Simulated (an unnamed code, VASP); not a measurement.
# Si26GeC27 (Moissanite 3C): VASP beside the unnamed code

Wanted: the spread between two codes on one cell, functional and k mesh. The structure shown is the end of the VASP relaxation below.

Main program and level: unnamed code; plane waves, with VASP 6.6.1 beside it; single point at PBEsol.

**1. The starting structure**

The cell holds 54 atoms: 1 Ge, 26 Si and 27 C. Its edges and angles: a = 9.245 Å, b = 9.245 Å, c = 9.245 Å, α = 60.0°, β = 60.0°, γ = 60.0°. It derives from SiC (Moissanite 3C). Nearest the centre at fractional (0.000, 0.000, 0.000): Ge1 at 0.00 Å, C48 at 1.96 Å, C52 at 1.96 Å, C54 at 1.96 Å, C36 at 1.96 Å, Si22 at 3.09 Å, Si20 at 3.09 Å, Si2 at 3.09 Å.

**2. VASP: relaxation, PBEsol**

This run makes the geometry at which the two programs are then compared.

Lines of VASP's logs that name or quote its potential files are left out.

Input file INCAR:

```
SYSTEM = Si26GeC27
PREC = Normal
ENCUT = 400
EDIFF = 1E-05
NELM = 120
ISMEAR = 0
SIGMA = 0.05
LREAL = Auto
ALGO = Fast
GGA = PS
NBANDS = 152
LORBIT = 11
LWAVE = True
LCHARG = .TRUE.
KPAR = 4
NCORE = 2
LASPH = .TRUE.
IBRION = 2
NSW = 50
ISIF = 2
EDIFFG = -0.03
POTIM = 0.4
MAXMIX = 40
ISYM = 0
```

Input file POSCAR:

```
Si26GeC27
1.0
    0.0000000000      6.5370000000      6.5370000000
    6.5370000000      0.0000000000      6.5370000000
    6.5370000000      6.5370000000      0.0000000000
Ge Si C
1 26 27
Direct
    0.0008779000      0.0020611700      0.9985158400
    0.9993598600      0.0022996000      0.3315151500
    0.9975661900      0.9992041900      0.6734468800
    0.0015683200      0.3319546700      0.9955713100
    0.0000000000      0.3333333300      0.3333333300
    0.9997056200      0.3321761300      0.6644633000
    0.0011527000      0.6649240800      0.0036316600
    0.9961446800      0.6721351600      0.3341359000
    0.0000000000      0.6666666700      0.6666666700
    0.3349033100      0.9994405600      0.9963294000
    0.3333333300      0.0000000000      0.3333333300
    0.3334003000      0.0015639300      0.6675848200
    0.3333333300      0.3333333300      0.0000000000
    0.3333333300      0.3333333300      0.3333333300
    0.3333333300      0.3333333300      0.6666666700
    0.3418973600      0.6670987800      0.9981272100
    0.3333333300      0.6666666700      0.3333333300
    0.3333333300      0.6666666700      0.6666666700
    0.6715160200      0.9971234100      0.9969639700
    0.6608340300      0.0027959100      0.3337317400
    0.6666666700      0.0000000000      0.6666666700
    0.6679661300      0.3308472100      0.0002102600
    0.6666666700      0.3333333300      0.3333333300
    0.6666666700      0.3333333300      0.6666666700
    0.6666666700      0.6666666700      0.0000000000
    0.6666666700      0.6666666700      0.3333333300
    0.6666666700      0.6666666700      0.6666666700
    0.2500000000      0.2500000000      0.2500000000
    0.2500000000      0.2500000000      0.5833333300
    0.2500000000      0.2500000000      0.9166666700
    0.2500000000      0.5833333300      0.2500000000
    0.2500000000      0.5833333300      0.5833333300
    0.2500000000      0.5833333300      0.9166666700
    0.2500000000      0.9166666700      0.2500000000
    0.2500000000      0.9166666700      0.5833333300
    0.2527268100      0.9167898700      0.9106674000
    0.5833333300      0.2500000000      0.2500000000
    0.5833333300      0.2500000000      0.5833333300
    0.5833333300      0.2500000000      0.9166666700
    0.5833333300      0.5833333300      0.2500000000
    0.5833333300      0.5833333300      0.5833333300
    0.5833333300      0.5833333300      0.9166666700
    0.5833333300      0.9166666700      0.2500000000
    0.5833333300      0.9166666700      0.5833333300
    0.5833333300      0.9166666700      0.9166666700
    0.9166666700      0.2500000000      0.2500000000
    0.9166666700      0.2500000000      0.5833333300
    0.9174243800      0.2509988600      0.9176126100
    0.9166666700      0.5833333300      0.2500000000
    0.9166666700      0.5833333300      0.5833333300
    0.9166666700      0.5833333300      0.9166666700
    0.9144035100      0.9121130500      0.2522102300
    0.9166666700      0.9166666700      0.5833333300
    0.9226641400      0.9093035000      0.9130237200
```

Input file KPOINTS:

```
Automatic mesh
0
Gamma
2 2 2
0 0 0
```

The projector-augmented-wave data sets are Ge, Si and C (PBE family, release 64).

Command:

```console
mpirun -np 8 vasp_std
```

Numbers of over 12 decimals in the logs are rounded to 6 here.

The program printed:

```text
[banner, memory and clock lines left out]
running    8 mpi-ranks, on    1 nodes
[...]
|                                                                             |
|               ----> ADVICE to this user running VASP <----                  |
|                                                                             |
|     You enforced a specific xc type in the INCAR file but a different       |
|     [... a line on the potential file left out ...]
|     I HOPE YOU KNOW WHAT YOU ARE DOING!                                     |
|                                                                             |

 LDA part: xc-table for (Slater+PW92), standard interpolation
 POSCAR, INCAR and KPOINTS ok, starting setup
[...]
entering main loop
       N       E                     dE             d eps       ncg     rms          rms(c)
DAV:   1     0.503489206946E+03    0.50349E+03   -0.83662E+04  2432   0.104E+03
DAV:   2    -0.414434516388E+03   -0.91792E+03   -0.86954E+03  2992   0.211E+02
DAV:   3    -0.474083695876E+03   -0.59649E+02   -0.59130E+02  3000   0.514E+01
DAV:   4    -0.475217882581E+03   -0.11342E+01   -0.11312E+01  3008   0.774E+00
[...]
RMM:  15    -0.426695350696E+03    0.74159E-04   -0.13895E-04  2431   0.227E-02    0.243E-02
RMM:  16    -0.426695349402E+03    0.12946E-05   -0.15901E-04  2431   0.225E-02    0.872E-03
RMM:  17    -0.426695347841E+03    0.15609E-05   -0.94174E-06  1560   0.805E-03
   1 F= -.42669535E+03 E0= -.42669535E+03  d E =-.426695E+03
[... from here on, the cycles between the ionic steps are left out ...]
   2 F= -.42709666E+03 E0= -.42709666E+03  d E =-.401313E+00
   3 F= -.42715697E+03 E0= -.42715697E+03  d E =-.461622E+00
   4 F= -.42720715E+03 E0= -.42720715E+03  d E =-.501852E-01
   5 F= -.42720726E+03 E0= -.42720726E+03  d E =-.502864E-01
   6 F= -.42721452E+03 E0= -.42721452E+03  d E =-.726659E-02
   7 F= -.42721457E+03 E0= -.42721457E+03  d E =-.731619E-02
   8 F= -.42721706E+03 E0= -.42721706E+03  d E =-.249248E-02
   9 F= -.42721804E+03 E0= -.42721804E+03  d E =-.347238E-02
  10 F= -.42721923E+03 E0= -.42721923E+03  d E =-.118273E-02
 trial-energy change:   -0.001183  1 .order   -0.001183   -0.002263   -0.000104
 step:   1.2281(harm=  1.2281)  dis= 0.00291  next Energy=  -427.219231 (dE=-0.119E-02)
 reached required accuracy - stopping structural energy minimisation
 writing wavefunctions
```

OUTCAR, selected parts (step 2):

```text
  Total        1.3334054      1.3377268      1.3493300      0.0362113      0.0247310      0.0396315
  in kB        3.8239072      3.8363001      3.8695752      0.1038457      0.0709230      0.1136543
  external PRESSURE =       3.8432609 kB  Pullay stress =       0.0000000 kB

 POSITION                                       TOTAL-FORCE (eV/Angst)
 -----------------------------------------------------------------------------------
     13.06978      6.53781      6.53815         0.021365      0.000920     -0.001161
      8.72235      8.72274     13.07111        -0.006062      0.006353      0.023488
     10.88366      4.34955      6.53416         0.002569      0.009594      0.008181
      8.72087      6.53704      2.18789        -0.002077     -0.014130     -0.000192
      4.35603      2.17908      2.17862        -0.006486     -0.005301      0.005679
      6.53825     10.88672      8.72493        -0.003869     -0.001434     -0.003041
     10.88377      6.53671      4.35097        -0.004538      0.009781     -0.006184
      6.53827      8.72404     10.88676         0.002823     -0.001393      0.011849
      8.71459      4.35872      4.35903        -0.007000     -0.000459     -0.005617
     13.06738      8.72526      8.72680         0.012807     -0.006773     -0.014876
      2.17772      4.35661      2.18007        -0.009701      0.011674     -0.014290
     10.88483      6.53788      8.72558        -0.001407      0.007076     -0.005653
      8.71222      8.71883      4.35858         0.006973     -0.023851      0.006052
      4.35625      4.35526      4.35863         0.004320      0.017261      0.000640
[...]
-----------------------------------------------------------------------------------
    total drift:                                0.069825      0.013337     -0.024468

  FREE ENERGIE OF THE ION-ELECTRON SYSTEM (eV)
  ---------------------------------------------------
  free  energy   TOTEN  =      -427.2192272849 eV

  energy  without entropy=     -427.2192272849  energy(sigma->0) =     -427.21922728

 reached required accuracy - stopping structural energy minimisation

[... 1 further part left out ...]
```

The gap is read on the k-mesh alone, so it is an upper bound where the band edges lie off the mesh. The PAW data sets were made with PBE, which is usual practice but a small mismatch for other functionals. The data set Ge keeps the semicore shell frozen, which is cheaper and a little less accurate.

(Continued in part 2 of 2.)

[Lines on the potential files, build, host, timing and source positions are cut from VASP's logs without a mark.]

[Logs are printed without paths, hosts, clocks, repeated set-up lines and the standing remarks that a program may print on its own settings, such as how far it seeks lower states.]

[Hosts, paths, dates, database ids (printed as entryN), source tags and the programs' standing remarks are cut or masked in the printed files.]
